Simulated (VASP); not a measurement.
# Ba4Cd2Si in VASP: single point with PBE+D3(BJ)

Aim: the single point of Ba4Cd2Si with PBE+D3(BJ).

Everything below comes from runs of VASP 6.6.1. Logs are shortened: lines on timing, memory, paths and dates and some standing lists are left out, and cuts for length are marked.

## 1. The cell of the first run

The cell holds a slab with vacuum, 7 atoms: a = 4.236 Å, b = 4.236 Å, c = 30.418 Å, α = 90.00°, β = 90.00°, γ = 90.00°.

## 2. Single point, PBE+D3(BJ)

File INCAR:

```
PREC = Accurate
ENCUT = 520
EDIFF = 1E-6
ISMEAR = 0
SIGMA = 0.1
LREAL = F
LASPH = T
NELM = 100
ALGO = Normal
ISIF = 2
LWAVE = F
LCHARG = F
LDIPOL = T
IDIPOL = 3
DIPOL = 0.5 0.5 0.505
GGA = PE
IVDW = 12
NBANDS = 43
```

File KPOINTS:

```
regular mesh
0
Gamma
  7 7 1
```

File POSCAR:

```
Ba4Cd2Si
1.0
    4.2363247539      0.0000000000      0.0000000000
    0.0000000000      4.2363247539      0.0000000000
    0.0000000000      0.0000000000     30.4181568775
Ba Cd Si
4 2 1
Direct
    0.0000000000      0.0000000000      0.2794383642
    0.0000000000      0.0000000000      0.4101487924
    0.5000000000      0.5000000000      0.5239486212
    0.5000000000      0.5000000000      0.6579390115
    0.5000000000      0.5000000000      0.3447935783
    0.0000000000      0.0000000000      0.5861476291
    0.0000000000      0.5000000000      0.7346011070
```

Potentials or basis: VASP PAW PBE potentials, release 64 (Ba_sv, Cd, Si).

The run is started by

```console
> cat potpaw_PBE.64/Ba_sv/POTCAR potpaw_PBE.64/Cd/POTCAR potpaw_PBE.64/Si/POTCAR > POTCAR
> mpirun -np 1 vasp_std > vasp.out
```

OUTCAR:

```text
PREC = Accurate
   ENCUT = 520
   EDIFF = 1E-6
   ISMEAR = 0
   LREAL = F
   LASPH = T
   NELM = 100
   ISIF = 2
   GGA = PE
   IVDW = 12
 IVDW          = 12

 ion  position               nearest neighbor table
   1  0.000  0.000  0.279-   5 3.60   5 3.60   5 3.60   5 3.60   2 3.98
   2  0.000  0.000  0.410-   5 3.60   5 3.60   5 3.60   5 3.60   1 3.98   3 4.58   3 4.58   3 4.58
                             3 4.58
   3  0.500  0.500  0.524-   6 3.54   6 3.54   6 3.54   6 3.54   4 4.08   2 4.58   2 4.58   2 4.58
                             2 4.58
   4  0.500  0.500  0.658-   7 3.15   7 3.15   6 3.71   6 3.71   6 3.71   6 3.71   3 4.08
   5  0.500  0.500  0.345-   1 3.60   2 3.60   1 3.60   2 3.60   1 3.60   2 3.60   1 3.60   2 3.60

   6  0.000  0.000  0.586-   3 3.54   3 3.54   3 3.54   3 3.54   4 3.71   4 3.71   4 3.71   4 3.71

   7  0.000  0.500  0.735-   4 3.15   4 3.15

  LATTYP: Found a simple tetragonal cell.
 ALAT       =     4.2363247539
 C/A-ratio  =     7.1803175263

  Lattice vectors:

 A1 = (   4.2363247539,   0.0000000000,   0.0000000000)
 A2 = (   0.0000000000,   4.2363247539,   0.0000000000)
 A3 = (   0.0000000000,   0.0000000000,  30.4181568775)

Analysis of symmetry for initial positions (statically):
=====================================================================
 Subroutine PRICEL returns:
 Original cell was already a primitive cell.

 Routine SETGRP: Setting up the symmetry group for a
 simple tetragonal supercell.

 Subroutine GETGRP returns: Found  4 space group operations
 (whereof  4 operations were pure point group operations)
 out of a pool of 16 trial point group operations.

The static configuration has the point symmetry C_2v.

Analysis of symmetry for dynamics (positions and initial velocities):
=====================================================================
 Subroutine PRICEL returns:
 Original cell was already a primitive cell.

 Routine SETGRP: Setting up the symmetry group for a
 simple tetragonal supercell.

 Subroutine GETGRP returns: Found  4 space group operations
 (whereof  4 operations were pure point group operations)
 out of a pool of 16 trial point group operations.

The dynamic configuration has the point symmetry C_2v.

 Subroutine INISYM returns: Found  4 space group operations
 (whereof  4 operations are pure point group operations),
 and found     1 'primitive' translations

----------------------------------------------------------------------------------------

                                     Primitive cell

[... 102 lines left out ...]
   NELECT =      68.0000    total number of electrons
   NUPDOWN=      -1.0000    fix difference up-down
   EMIN   =  10.00;   EMAX   =-10.00  energy-range for DOS
   EFERMI =   0.00;   METHOD = LEGACY
   ISMEAR =     0;   SIGMA  =   0.10  broadening in eV -4-tet -1-fermi 0-gaus
   EFERMI_NEDOS =   21; number of points for ismear=-14 and -15
   IALGO  =     38    algorithm
   IMIX   =      4    mixing-type and parameters
     AMIX     =   0.40;   BMIX     =  1.00
     AMIX_MAG =   1.60;   BMIX_MAG =  1.00
  volume/ion in A,a.u.               =      77.99       526.27
  Fermi-wavevector in a.u.,A,eV,Ry     =   0.817600  1.545039  9.095074  0.668469
  Thomas-Fermi vector in A             =   1.928076
   LORBIT       =      0    0 simple, 1 ext, 2 COOP (PROOUT), +10 PAW based schemes
   GGA     = PE    functional components
   LHFCALC =     F    Hartree Fock is set to
   AEXX    =    0.0000 exact exchange contribution
   IVDW    =    12    specifies the selected vdW correction
   LEPSILON=     F    determine dielectric tensor
   LRPA    =     F    only Hartree local field effects (RPA)
 non-spin polarized calculation
 Gauss-broadening in eV      SIGMA  =   0.10
  energy-cutoff  :      520.00
  volume of cell :      545.90
 maximum number of plane-waves:     14749
   NGX = 15   NGY = 15   NGZ =113

 number of electron      68.0000010 magnetization

 dipolmoment           0.000000      0.000000      0.237213 electrons x Angstroem

 Free energy of the ion-electron system (eV)
  ---------------------------------------------------
  ext. energy  EPLUGINS =         0.00000000
  ---------------------------------------------------
  free energy    TOTEN  =       -12.97445691 eV

  energy without entropy =      -12.92499584  energy(sigma->0) =      -12.94972637

 E-fermi :  -0.5933     XC(G=0):  -5.0235

 val. band max:       -0.5935840069   @ k =   0.1429   0.1429   0.0000
 cond. band min:      -0.5823888266   @ k =   0.4286   0.0000   0.0000
 fundamental gap:      0.0111951802
 Fermi energy:        -0.5932813728

 k-point     1 :       0.0000    0.0000    0.0000
  band No.  band energies     occupation
      1     -29.5240      2.00000
      2     -29.1963      2.00000
      3     -29.1705      2.00000
      4     -28.7026      2.00000
      5     -14.9075      2.00000
      6     -14.5642      2.00000
[... 725 lines left out ...]
     42       1.2965      0.00000
     43       1.6667      0.00000

------------------------ aborting loop because EDIFF is reached ----------------------------------------

 vacuum level on the upper side and lower side of the slab       (xc-potential included)         1.091        -1.322

 Edisp (eV)   -1.56592

 E8    (eV) :    -0.8408

  FORCE on cell =-STRESS in cart. coord.  units (eV):
  Direction    XX          YY          ZZ          XY          YZ          ZX
  --------------------------------------------------------------------------------------
  -------------------------------------------------------------------------------------
  Total      -1.27372    -1.81271     0.32946     0.00000     0.00000     0.00000
  in kB      -3.73829    -5.32019     0.96694     0.00000     0.00000     0.00000
  external pressure =       -2.70 kB  Pullay stress =        0.00 kB

 VOLUME and BASIS-vectors are now :
 -----------------------------------------------------------------------------
  energy-cutoff  :      520.00
  volume of cell :      545.90
      direct lattice vectors                 reciprocal lattice vectors
     4.236324754  0.000000000  0.000000000     0.236053669  0.000000000  0.000000000
     0.000000000  4.236324754  0.000000000     0.000000000  0.236053669  0.000000000
     0.000000000  0.000000000 30.418156877     0.000000000  0.000000000  0.032875102

 POSITION                                       TOTAL-FORCE (eV/Angst)
 -----------------------------------------------------------------------------------
      0.00000      0.00000      8.50000         0.000000      0.000000      0.001033
      0.00000      0.00000     12.47597         0.000000      0.000000      0.049853
      2.11816      2.11816     15.93755         0.000000      0.000000     -0.023617
      2.11816      2.11816     20.01329         0.000000      0.000000     -0.045759
      2.11816      2.11816     10.48799         0.000000      0.000000     -0.054128
      0.00000      0.00000     17.82953         0.000000      0.000000      0.011533
      0.00000      2.11816     22.34521         0.000000      0.000000      0.061084
 -----------------------------------------------------------------------------------
    total drift:                                0.000000     -0.000000     -0.000081

  FREE ENERGIE OF THE ION-ELECTRON SYSTEM (eV)
  ---------------------------------------------------
  free  energy   TOTEN  =       -14.5403762875 eV

  energy  without entropy=      -14.4909152177  energy(sigma->0) =      -14.51564575

 vacuum level on the upper side and lower side of the slab         4.315         1.862
```

OSZICAR:

```text
N       E                     dE             d eps       ncg     rms          rms(c)
DAV:   1     0.597981708649E+03    0.59798E+03   -0.26606E+04  1392   0.125E+03
DAV:   2     0.494821895049E+02   -0.54850E+03   -0.53833E+03  1867   0.294E+02
DAV:   3    -0.112731326538E+02   -0.60755E+02   -0.60240E+02  1774   0.103E+02
DAV:   4    -0.141268637907E+02   -0.28537E+01   -0.28298E+01  2088   0.180E+01
[... 20 lines left out ...]
DAV:  25    -0.129744494764E+02   -0.47317E-05   -0.25573E-07   976   0.111E-03    0.819E-04
DAV:  26    -0.129744529115E+02   -0.34350E-05   -0.13380E-07   928   0.725E-04    0.646E-04
DAV:  27    -0.129744553429E+02   -0.24314E-05   -0.16413E-07   928   0.623E-04    0.386E-04
DAV:  28    -0.129744566359E+02   -0.12930E-05   -0.75096E-08   896   0.436E-04    0.199E-04
DAV:  29    -0.129744569099E+02   -0.27398E-06   -0.24669E-08   853   0.283E-04
   1 F= -.14540376E+02 E0= -.14515646E+02  d E =-.494611E-01
```

stdout:

```text
POSCAR found type information on POSCAR BaCdSi
 POSCAR found :  3 types and       7 ions
 scaLAPACK will be used
 LDA part: xc-table for (Slater+PW92), standard interpolation
 POSCAR, INCAR and KPOINTS ok, starting setup
 FFT: planning ... GRIDC
 FFT: planning ... GRID_SOFT
 FFT: planning ... GRID
 WAVECAR not read
 entering main loop
```

Wall time 12 min (1 thread of Intel Xeon Platinum 8375C at 2.90GHz (Ice Lake), shared host); peak memory 0.75 GiB.

Results:

| Item | Value |
| --- | --- |
| Free energy | -14.5404 eV |
| Largest force | 0.061 eV/Å |
| Band gap on the k mesh | zero (bands 34 and 35 overlap by 0.94 eV) |
| Dispersion energy per atom | -0.224 eV |

Forces in eV/Å, atoms in the order of the input:
```
Ba   0.000  0.000  0.001
Ba   0.000  0.000  0.050
Ba   0.000  0.000 -0.024
Ba   0.000  0.000 -0.046
Cd   0.000  0.000 -0.054
Cd   0.000  0.000  0.012
Si   0.000  0.000  0.061
```

Caveat: spin-orbit coupling is left out, which moves the levels of the heavy elements.
